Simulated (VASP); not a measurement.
# TbO2: the band gap up a ladder of functionals, part 8 of 8

Aim: the band gap of TbO2 at many levels of theory on one cell, with the cost of each. LASPH is on for some levels and off for others; the table marks which. The start is a cell from a database of measured crystal structures.

VASP 6.6.1, plane waves and PAW; the level of theory is named at each step.

Still holding for the runs below: The cell holds one magnetic atom, so no antiferromagnetic order fits into it. Spin-orbit coupling is off here; with elements this heavy it splits and shifts levels by tenths of an eV or more. The valence top and the conduction bottom belong to opposite spins.

So far, least gap on mesh and path (eV): step 5 (bands, level LDA) 0.143; step 7 (bands, level r2SCAN) 0.656; step 9 (bands, level AM05) 0.246; step 10 (bands, level BLYP) 0.234; step 12 (bands, level HSE06) 1.89.

### 14. Bands with B3LYP

This step: B3LYP, spin-polarised from a ferromagnetic start (one magnetic atom a cell); plane waves and PAW (Tb, O) (VASP 6.6.1).

B3LYP, with a fifth of exact exchange, was fitted to molecules.

File INCAR:

```
SYSTEM = TbO2
PREC = Accurate
ENCUT = 520
EDIFF = 1E-06
NELM = 100
ISMEAR = 0
SIGMA = 0.02
LREAL = .FALSE.
ALGO = Normal
LHFCALC = .TRUE.
AEXX = 0.2
GGA = B3
AGGAX = 0.72
AGGAC = 0.81
ALDAC = 0.19
LASPH = .TRUE.
NBANDS = 27
ISPIN = 2
MAGMOM = 6 0 0
LMAXMIX = 6
PRECFOCK = Fast
HFRCUT = -1
LORBIT = 11
LWAVE = .FALSE.
LCHARG = .FALSE.
KPAR = 8
```

File POSCAR:

```
TbO2
1.0
    0.0000000000      2.6100000000      2.6100000000
    2.6100000000      0.0000000000      2.6100000000
    2.6100000000      2.6100000000      0.0000000000
Tb O
1 2
Direct
    0.0000000000      0.0000000000      0.0000000000
    0.2500000000      0.2500000000      0.2500000000
    0.7500000000      0.7500000000      0.7500000000
```

File KPOINTS:

```
Automatic mesh
0
Gamma
5 5 5
0 0 0
```

File KPOINTS_OPT:

```
Line mode
6
Line-mode
Reciprocal
  0.00000000   0.00000000   0.00000000 GAMMA
  0.50000000   0.00000000   0.50000000 X

  0.50000000   0.00000000   0.50000000 X
  0.50000000   0.25000000   0.75000000 W

  0.50000000   0.25000000   0.75000000 W
  0.37500000   0.37500000   0.75000000 K

  0.37500000   0.37500000   0.75000000 K
  0.00000000   0.00000000   0.00000000 GAMMA

  0.00000000   0.00000000   0.00000000 GAMMA
  0.50000000   0.50000000   0.50000000 L

  0.50000000   0.50000000   0.50000000 L
  0.62500000   0.25000000   0.62500000 U

  0.62500000   0.25000000   0.62500000 U
  0.50000000   0.25000000   0.75000000 W

  0.50000000   0.25000000   0.75000000 W
  0.50000000   0.50000000   0.50000000 L

  0.50000000   0.50000000   0.50000000 L
  0.37500000   0.37500000   0.75000000 K

  0.62500000   0.25000000   0.62500000 U
  0.50000000   0.00000000   0.50000000 X
```

The projector-augmented-wave data sets are Tb and O (PBE family, release 64).

Run with:

```sh
$ mpirun -np 8 vasp_std
```

Numbers of over 12 decimals in the logs are rounded to 6 here.

The program printed:

```text
[banner, memory and clock lines left out]
running    8 mpi-ranks, on    1 nodes
[...]
[... a notice as in an earlier step ...]

 [... a notice as in an earlier step ...]

 LDA part: xc-table for (Slater(with rela. corr.)+VWN3), standard interpolation
 found WAVECAR, reading the header
 POSCAR, INCAR and KPOINTS ok, starting setup
[...]
HFRCUT set to (new)   10.199784
 reading WAVECAR
 the WAVECAR file was read successfully
 initial charge from wavefunction
 entering main loop
       N       E                     dE             d eps       ncg     rms          rms(c)
DAV:   1    -0.423244737409E+02   -0.42324E+02   -0.18679E+00  1428   0.774E+01    0.325E+01
DAV:   2    -0.415411632396E+02    0.78331E+00   -0.45219E+00  1416   0.995E+01    0.103E+02
DAV:   3    -0.416887611253E+02   -0.14760E+00   -0.66454E-01  1665   0.230E+01    0.596E+01
DAV:   4    -0.417270758584E+02   -0.38315E-01   -0.37010E-01  1767   0.180E+01    0.139E+01
[...]
DAV:  14    -0.417085101775E+02    0.55556E-05   -0.64501E-05  1496   0.317E-01    0.511E-01
DAV:  15    -0.417085125766E+02   -0.23991E-05   -0.87912E-06  1729   0.871E-02    0.277E-01
DAV:  16    -0.417085129906E+02   -0.41408E-06   -0.48611E-06  1127   0.676E-02
   1 F= -.41708513E+02 E0= -.41708513E+02  d E =-.222757E-70  mag=     7.0000
 Start KPOINTS_OPT (optional k-point list driver)
k-point batch [1-10\60]
       N       E                     dE             ncg
DAV:   1    -0.605428679494E+03   -0.97025E+04     1593
DAV:   2    -0.275251861048E+04   -0.21471E+04     1363
DAV:   3    -0.307776337592E+04   -0.32524E+03     1374
DAV:   4    -0.310883532351E+04   -0.31072E+02     1928
[...]
DAV:   9    -0.311181412274E+04   -0.61057E-04     1696
DAV:  10    -0.311181412804E+04   -0.52957E-05     1288
DAV:  11    -0.311181412843E+04   -0.39036E-06      832
[...]
k-point batch [51-60\60]
       N       E                     dE             ncg
DAV:   1    -0.718923092061E+03   -0.12170E+05     1569
DAV:   2    -0.276052474211E+04   -0.20416E+04     1386
DAV:   3    -0.306567584187E+04   -0.30515E+03     1335
DAV:   4    -0.309624160821E+04   -0.30566E+02     1953
[...]
DAV:   9    -0.309912617032E+04   -0.64725E-04     1712
DAV:  10    -0.309912617450E+04   -0.41780E-05     1112
DAV:  11    -0.309912617478E+04   -0.27854E-06      720
```

Wall time 37 min (8 MPI ranks of Intel Xeon Platinum 8488C (Sapphire Rapids), shared host); peak memory 1.8 GiB.

OUTCAR, selected parts (step 14):

```text
 POSITION                                       TOTAL-FORCE (eV/Angst)
 -----------------------------------------------------------------------------------
      0.00000      0.00000      0.00000        -0.000000     -0.000000     -0.000000
      1.30500      1.30500      1.30500        -0.000000     -0.000000     -0.000000
      3.91500      3.91500      3.91500         0.000000      0.000000      0.000000
 -----------------------------------------------------------------------------------
    total drift:                                0.000001      0.000000     -0.000001

  FREE ENERGIE OF THE ION-ELECTRON SYSTEM (eV)
  ---------------------------------------------------
  free  energy   TOTEN  =       -41.7085129906 eV

  energy  without entropy=      -41.7085129906  energy(sigma->0) =      -41.70851299

 magnetization (x)
# of ion       s       p       d       f       tot
--------------------------------------------------
    1       -0.005  -0.047   0.011   6.466   6.424
    2        0.007   0.207   0.000   0.000   0.214
    3        0.007   0.207   0.000   0.000   0.214
--------------------------------------------------
tot          0.008   0.367   0.011   6.466   6.852

[... 2 parts as in an earlier step ...]

[... 1 further part left out ...]
[key lines of the parts left out:]
E-fermi :   2.0518
```

Spin up. Electronic bands along the path, in eV, zero at the valence-band top; v1 is the highest filled band, c1 the lowest empty one:

```
          point     v4     v3     v2     v1    c1    c2     c3
              Γ  -4.98  -0.44  -0.44  -0.44  6.96  6.96   8.58
0.60 of the way  -3.79  -2.01  -0.62  -0.62  7.34  8.07  11.31
              X  -2.58  -1.40  -1.40   0.00  6.80  8.82   9.52
0.60 of the way  -2.37  -1.68  -1.31  -0.12  7.21  8.62   9.71
              W  -2.04  -2.04  -1.26  -0.19  7.52  8.42  10.07
0.60 of the way  -2.36  -2.00  -1.12  -0.26  7.27  8.54   9.88
              K  -2.55  -2.03  -1.07  -0.29  7.15  8.61   9.87
0.60 of the way  -3.43  -1.79  -1.41  -0.39  7.41  7.72   9.86
              Γ  -4.98  -0.44  -0.44  -0.44  6.96  6.96   8.58
0.60 of the way  -3.02  -1.81  -1.16  -1.16  7.69  7.69   9.74
              L  -2.42  -2.07  -1.32  -1.32  7.71  7.71  10.05
0.40 of the way  -3.01  -1.55  -1.52  -1.02  7.49  7.97  10.04
              U  -2.55  -2.03  -1.07  -0.29  7.15  8.61   9.87
0.40 of the way  -2.36  -2.00  -1.12  -0.26  7.27  8.54   9.88
              W  -2.04  -2.04  -1.26  -0.19  7.52  8.42  10.07
0.60 of the way  -3.08  -1.58  -1.39  -0.99  7.47  8.02  10.04
              L  -2.42  -2.07  -1.32  -1.32  7.71  7.71  10.05
0.40 of the way  -3.01  -1.55  -1.52  -1.02  7.49  7.97  10.04
              K  -2.55  -2.03  -1.07  -0.29  7.15  8.61   9.87
      jump to U  -2.55  -2.03  -1.07  -0.29  7.15  8.61   9.87
0.60 of the way  -2.58  -1.51  -1.34  -0.04  6.90  8.78   9.56
              X  -2.58  -1.40  -1.40   0.00  6.80  8.82   9.52
```

Of the projections kept (Tb, O), the largest for each band there; the rest of the weight can lie on other orbitals:

```
point      v4      v3      v2      v1       c1       c2       c3
    Γ  O 0.79  O 0.94  O 0.94  O 0.94  Tb 1.00  Tb 1.00   O 0.59
    X  O 0.86  O 0.87  O 0.87  O 0.95  Tb 0.71  Tb 1.00  Tb 0.85
    W  O 0.87  O 0.87  O 0.87  O 0.95  Tb 0.65  Tb 0.95  Tb 0.86
    K  O 0.85  O 0.85  O 0.89  O 0.94  Tb 0.73  Tb 0.93  Tb 0.83
    Γ  O 0.79  O 0.94  O 0.94  O 0.94  Tb 1.00  Tb 1.00   O 0.59
    L  O 0.92  O 0.88  O 0.90  O 0.90  Tb 0.96  Tb 0.96  Tb 0.88
```

The electronic bands as a text plot (rows in eV, shown from -8.0 to 8.6 only):

```
    8.2 |+   ++      +++  ++++   ++         +++ +++++++   +++
    7.5 |   +++     ++++    +++++    ++++++++++ +++++++++++++
    6.9 |+++   +++++    ++++    +++++          +             ++++
    6.2 |
    5.5 |
    4.8 |
    4.1 |
    3.4 |
    2.7 |
    2.0 |
    1.3 |
    0.6 |
   -0.1 |        *********    **               *****         ****
   -0.7 |********       ******  ******      ****    ***   ****
   -1.4 | **     *******      **     *********  **** *******  ***
   -2.1 |    **     ************      ******  *******  ***  ***
   -2.8 |   *  *****    ******        **   ** **    **** ** *****
   -3.5 |   ***     ** *********            *****   ****  ****
   -4.2 |   ***       *   *******    *********   ***********
   -4.9 |***   **   ** ***      ******        ***           ***
   -5.6 |        ***                                           **
   -6.3 |
   -7.0 |
   -7.7 |
         Γ       X    W  K        Γ      L     U  W     L   K|U X
```

The gap is 2.07 eV, between states of opposite spin. Against LDA that is +1.93 eV; this run took 49 times the core time, on fewer points of the path.

### 15. Bands with r2SCAN0

This step: r2SCAN0, spin-polarised from a ferromagnetic start (one magnetic atom a cell); plane waves and PAW (Tb, O) (VASP 6.6.1).

r2SCAN0 replaces a quarter of the r2SCAN exchange by unscreened exact exchange.

Changes to INCAR since step 14:

```diff
@@ -10,7 +10,4 @@
 LHFCALC = .TRUE.
-AEXX = 0.2
-GGA = B3
-AGGAX = 0.72
-AGGAC = 0.81
-ALDAC = 0.19
+AEXX = 0.25
+METAGGA = R2SCAN
 LASPH = .TRUE.
```

POSCAR is that of step 14.

KPOINTS is that of step 14.

KPOINTS_OPT is that of step 14.

Run with:

```sh
$ mpirun -np 8 vasp_std
```

The program printed:

```text
[... set-up lines as in an earlier step ...]
 entering main loop
       N       E                     dE             d eps       ncg     rms          rms(c)
DAV:   1    -0.721235027775E+02   -0.72124E+02   -0.34076E+00  1356   0.120E+02    0.563E+01
DAV:   2    -0.714096007474E+02    0.71390E+00   -0.36818E+00  1561   0.837E+01    0.148E+02
DAV:   3    -0.716496077026E+02   -0.24001E+00   -0.12622E+00  1744   0.180E+01    0.113E+02
DAV:   4    -0.715869379536E+02    0.62670E-01   -0.22015E-01  1726   0.149E+01    0.525E+01
[...]
DAV:  15    -0.716047789624E+02    0.15846E-05   -0.60349E-06  1286   0.115E-01    0.287E-01
DAV:  16    -0.716047799896E+02   -0.10271E-05   -0.25212E-06  1016   0.694E-02    0.189E-01
DAV:  17    -0.716047791593E+02    0.83027E-06   -0.16604E-06   925   0.569E-02
   1 F= -.71604779E+02 E0= -.71604779E+02  d E =-.319888E-25  mag=     7.0000
 Start KPOINTS_OPT (optional k-point list driver)
k-point batch [1-10\60]
       N       E                     dE             ncg
DAV:   1    -0.927673024341E+03   -0.10025E+05     1598
DAV:   2    -0.321879333435E+04   -0.22911E+04     1376
DAV:   3    -0.355496475438E+04   -0.33617E+03     1340
DAV:   4    -0.358694577951E+04   -0.31981E+02     2001
[...]
DAV:   9    -0.358955170273E+04   -0.61868E-04     1768
DAV:  10    -0.358955170663E+04   -0.39006E-05     1184
DAV:  11    -0.358955170691E+04   -0.27775E-06      792
[...]
k-point batch [51-60\60]
       N       E                     dE             ncg
DAV:   1    -0.105351607002E+04   -0.12505E+05     1603
DAV:   2    -0.323063963866E+04   -0.21771E+04     1378
DAV:   3    -0.354577042288E+04   -0.31513E+03     1406
DAV:   4    -0.357513275752E+04   -0.29362E+02     2006
[...]
DAV:   9    -0.357719532332E+04   -0.45612E-04     1648
DAV:  10    -0.357719532624E+04   -0.29135E-05     1136
DAV:  11    -0.357719532650E+04   -0.25966E-06      744
```

Run time: 42 min. Hardware: 8 MPI ranks; peak memory 1.9 GiB.

Parts of OUTCAR (step 15):

```text
 POSITION                                       TOTAL-FORCE (eV/Angst)
 -----------------------------------------------------------------------------------
      0.00000      0.00000      0.00000        -0.000000     -0.000000     -0.000000
      1.30500      1.30500      1.30500         0.000000      0.000000     -0.000000
      3.91500      3.91500      3.91500         0.000000     -0.000000      0.000000
 -----------------------------------------------------------------------------------
    total drift:                               -0.000000     -0.000000     -0.000000

  FREE ENERGIE OF THE ION-ELECTRON SYSTEM (eV)
  ---------------------------------------------------
  free  energy   TOTEN  =       -71.6047791593 eV

  energy  without entropy=      -71.6047791593  energy(sigma->0) =      -71.60477916

 magnetization (x)
# of ion       s       p       d       f       tot
--------------------------------------------------
    1       -0.013  -0.083   0.018   6.629   6.550
    2        0.005   0.136   0.000   0.000   0.141
    3        0.005   0.136   0.000   0.000   0.141
--------------------------------------------------
tot         -0.004   0.189   0.018   6.629   6.832

[... 2 parts as in an earlier step ...]

[... 1 further part left out ...]
[key lines of the parts left out:]
E-fermi :   1.4556
```

Spin up. Electronic bands along the path, in eV, zero at the valence-band top; v1 is the highest filled band, c1 the lowest empty one:

```
          point     v4     v3     v2     v1    c1    c2     c3
              Γ  -5.26  -0.49  -0.49  -0.49  7.28  7.28   8.92
0.60 of the way  -4.05  -2.16  -0.67  -0.67  7.72  8.39  11.78
              X  -2.83  -1.48  -1.48   0.00  7.16  9.13   9.86
0.60 of the way  -2.58  -1.80  -1.39  -0.13  7.60  8.95  10.05
              W  -2.21  -2.21  -1.33  -0.21  7.92  8.76  10.42
0.60 of the way  -2.58  -2.13  -1.20  -0.29  7.64  8.89  10.24
              K  -2.78  -2.15  -1.15  -0.32  7.51  8.95  10.23
0.60 of the way  -3.67  -1.93  -1.53  -0.43  7.74  8.11  10.20
              Γ  -5.26  -0.49  -0.49  -0.49  7.28  7.28   8.92
0.60 of the way  -3.26  -1.94  -1.27  -1.27  8.04  8.04  10.03
              L  -2.56  -2.29  -1.46  -1.46  8.03  8.03  10.37
0.40 of the way  -3.21  -1.70  -1.66  -1.11  7.82  8.31  10.36
              U  -2.78  -2.15  -1.15  -0.32  7.51  8.95  10.23
0.40 of the way  -2.58  -2.13  -1.20  -0.29  7.64  8.89  10.24
              W  -2.21  -2.21  -1.33  -0.21  7.92  8.76  10.42
0.60 of the way  -3.28  -1.73  -1.52  -1.08  7.81  8.35  10.36
              L  -2.56  -2.29  -1.46  -1.46  8.03  8.03  10.37
0.40 of the way  -3.21  -1.70  -1.66  -1.11  7.82  8.31  10.36
              K  -2.78  -2.15  -1.15  -0.32  7.51  8.95  10.23
      jump to U  -2.78  -2.15  -1.15  -0.32  7.51  8.95  10.23
0.60 of the way  -2.82  -1.60  -1.42  -0.04  7.27  9.10   9.91
              X  -2.83  -1.48  -1.48   0.00  7.16  9.13   9.86
```

Of the projections kept (Tb, O), the largest for each band there; the rest of the weight can lie on other orbitals:

```
point      v4      v3      v2      v1       c1       c2       c3
    Γ  O 0.78  O 0.95  O 0.95  O 0.95  Tb 1.00  Tb 1.00   O 0.58
    X  O 0.86  O 0.86  O 0.86  O 0.96  Tb 0.72  Tb 1.00  Tb 0.85
    W  O 0.87  O 0.87  O 0.86  O 0.96  Tb 0.66  Tb 0.95  Tb 0.86
    K  O 0.86  O 0.84  O 0.89  O 0.95  Tb 0.73  Tb 0.93  Tb 0.83
    Γ  O 0.78  O 0.95  O 0.95  O 0.95  Tb 1.00  Tb 1.00   O 0.58
    L  O 0.91  O 0.89  O 0.91  O 0.91  Tb 0.96  Tb 0.96  Tb 0.88
```

The electronic bands as a text plot (rows in eV, shown from -5.9 to 8.9 only):

```
    8.6 |+   ++++    +++  ++++   ++         +++ +++++++   +++
    8.0 |   +++      +++      ++     ++++++++    ++++++++++
    7.4 |+++   ++++++   ++++++  +++++        ++++          ++++++
    6.8 |
    6.1 |
    5.5 |
    4.9 |
    4.3 |
    3.7 |
    3.1 |
    2.4 |
    1.8 |
    1.2 |
    0.6 |
    0.0 |        *********                     ****          ****
   -0.6 |********         ***********         *    **       *
   -1.2 | **   *************  ***    ****************************
   -1.9 |    **    *******    **      **   ******* ***** *******
   -2.5 |   *      ***********          ****   *****    **   *
   -3.1 |      *****      ****        **    * *     ****  * * ***
   -3.7 |   *       ** *********            *****    **   ****
   -4.3 |    **       *   ******     *********   ***********
   -4.9 | ***        *****    ***  ***        ****          **
   -5.6 |*     ******            **                           ***
         Γ       X    W  K        Γ      L     U  W     L   K|U X
```

The gap is 3.14 eV, between states of opposite spin. Against LDA that is +3.00 eV; this run took 56 times the core time, on fewer points of the path.

### 16. The ladder as a table

This step: ladder of functionals on one cell; plane waves and PAW (VASP 6.6.1).

No new run; the numbers come from the runs before.

A gap of 0 means none; cost is the wall time of each run, as given at its step, times its ranks, without the set-up around it; direct gaps are within one spin; LASPH differs between rows, which moves results and costs too. Results by level, by row:

```
  level  gap (eV)  least direct gap (eV)  pressure (GPa)  largest site moment (μB)  cost (core minutes)  LASPH
    LDA     0.143                   0.65            0.76                     6.165                    6    off
 PBEsol     0.223                  0.691            5.23                     6.182                 7.87    off
 r2SCAN     0.656                  0.991            6.57                     6.259                 25.6     on
   AM05     0.246                  0.684            5.69                     6.176                 8.53    off
   BLYP     0.234                  0.683           20.48                     6.161                 7.87    off
  HSE06     1.886                  2.362               -                     6.499                  274     on
  B3LYP     2.074                  2.562               -                     6.424                  296     on
r2SCAN0     3.142                   3.63               -                      6.55                  339     on
```

### 17. Summary of results

| Quantity | Value |
| --- | --- |
| gap, LDA | 0.143 eV |
| gap, PBEsol | 0.223 eV |
| gap, r2SCAN | 0.656 eV |
| gap, AM05 | 0.246 eV |
| gap, BLYP | 0.234 eV |
| gap, HSE06 | 1.89 eV |
| gap, B3LYP | 2.07 eV |
| gap, r2SCAN0 | 3.14 eV |

**Reading.** For TbO2 the functional decides between a gap of 0.143 eV (LDA) and 3.14 eV (r2SCAN0), while across these levels the cost spans a factor of 56. HSE06 moves the gap by +1.66 eV from PBEsol, at about 35 times the core time, though on fewer points of the path. On r2SCAN the gap grows with the share of exact exchange: 0.66 eV at none, 3.14 eV at 0.25. All levels use one geometry and one mesh, kept coarse to afford the hybrids, so no gap here is fully converged. Costs come from a shared host, and the hybrids use PRECFOCK = Fast. Not obtained: magnetic order: antiferromagnetic, q = (0, 0, 1/2), because the run did not converge. Not obtained: magnetic order: antiferromagnetic, q = (1/2, 1/2, 0), because the run did not converge. Not obtained: TB-mBJ, because the run did not converge. Not obtained: r2SCANh, because the run did not converge. Spin-orbit coupling is left out, and with elements this heavy it would split and shift bands near the edges, and it can change the kind of a small gap. These are single-particle gaps of a static lattice, without excitons or temperature. LASPH is on for some levels and off for others, so differences between them are not the functional's alone.

[Lines on the potential files, build, host, timing and source positions are cut from VASP's logs without a mark.]

[Logs are printed without paths, hosts, clocks, repeated set-up lines and the standing remarks that a program may print on its own settings, such as how far it seeks lower states.]

[Hosts, paths, dates, database ids (printed as entryN), source tags and the programs' standing remarks are cut or masked in the printed files.]

[A measured line is paired with the nearest computed mode of its activity, which favours agreement.]

[In band tables of VASP the shares of atoms and orbitals are scaled to a sum of 1 inside the atoms' spheres.]
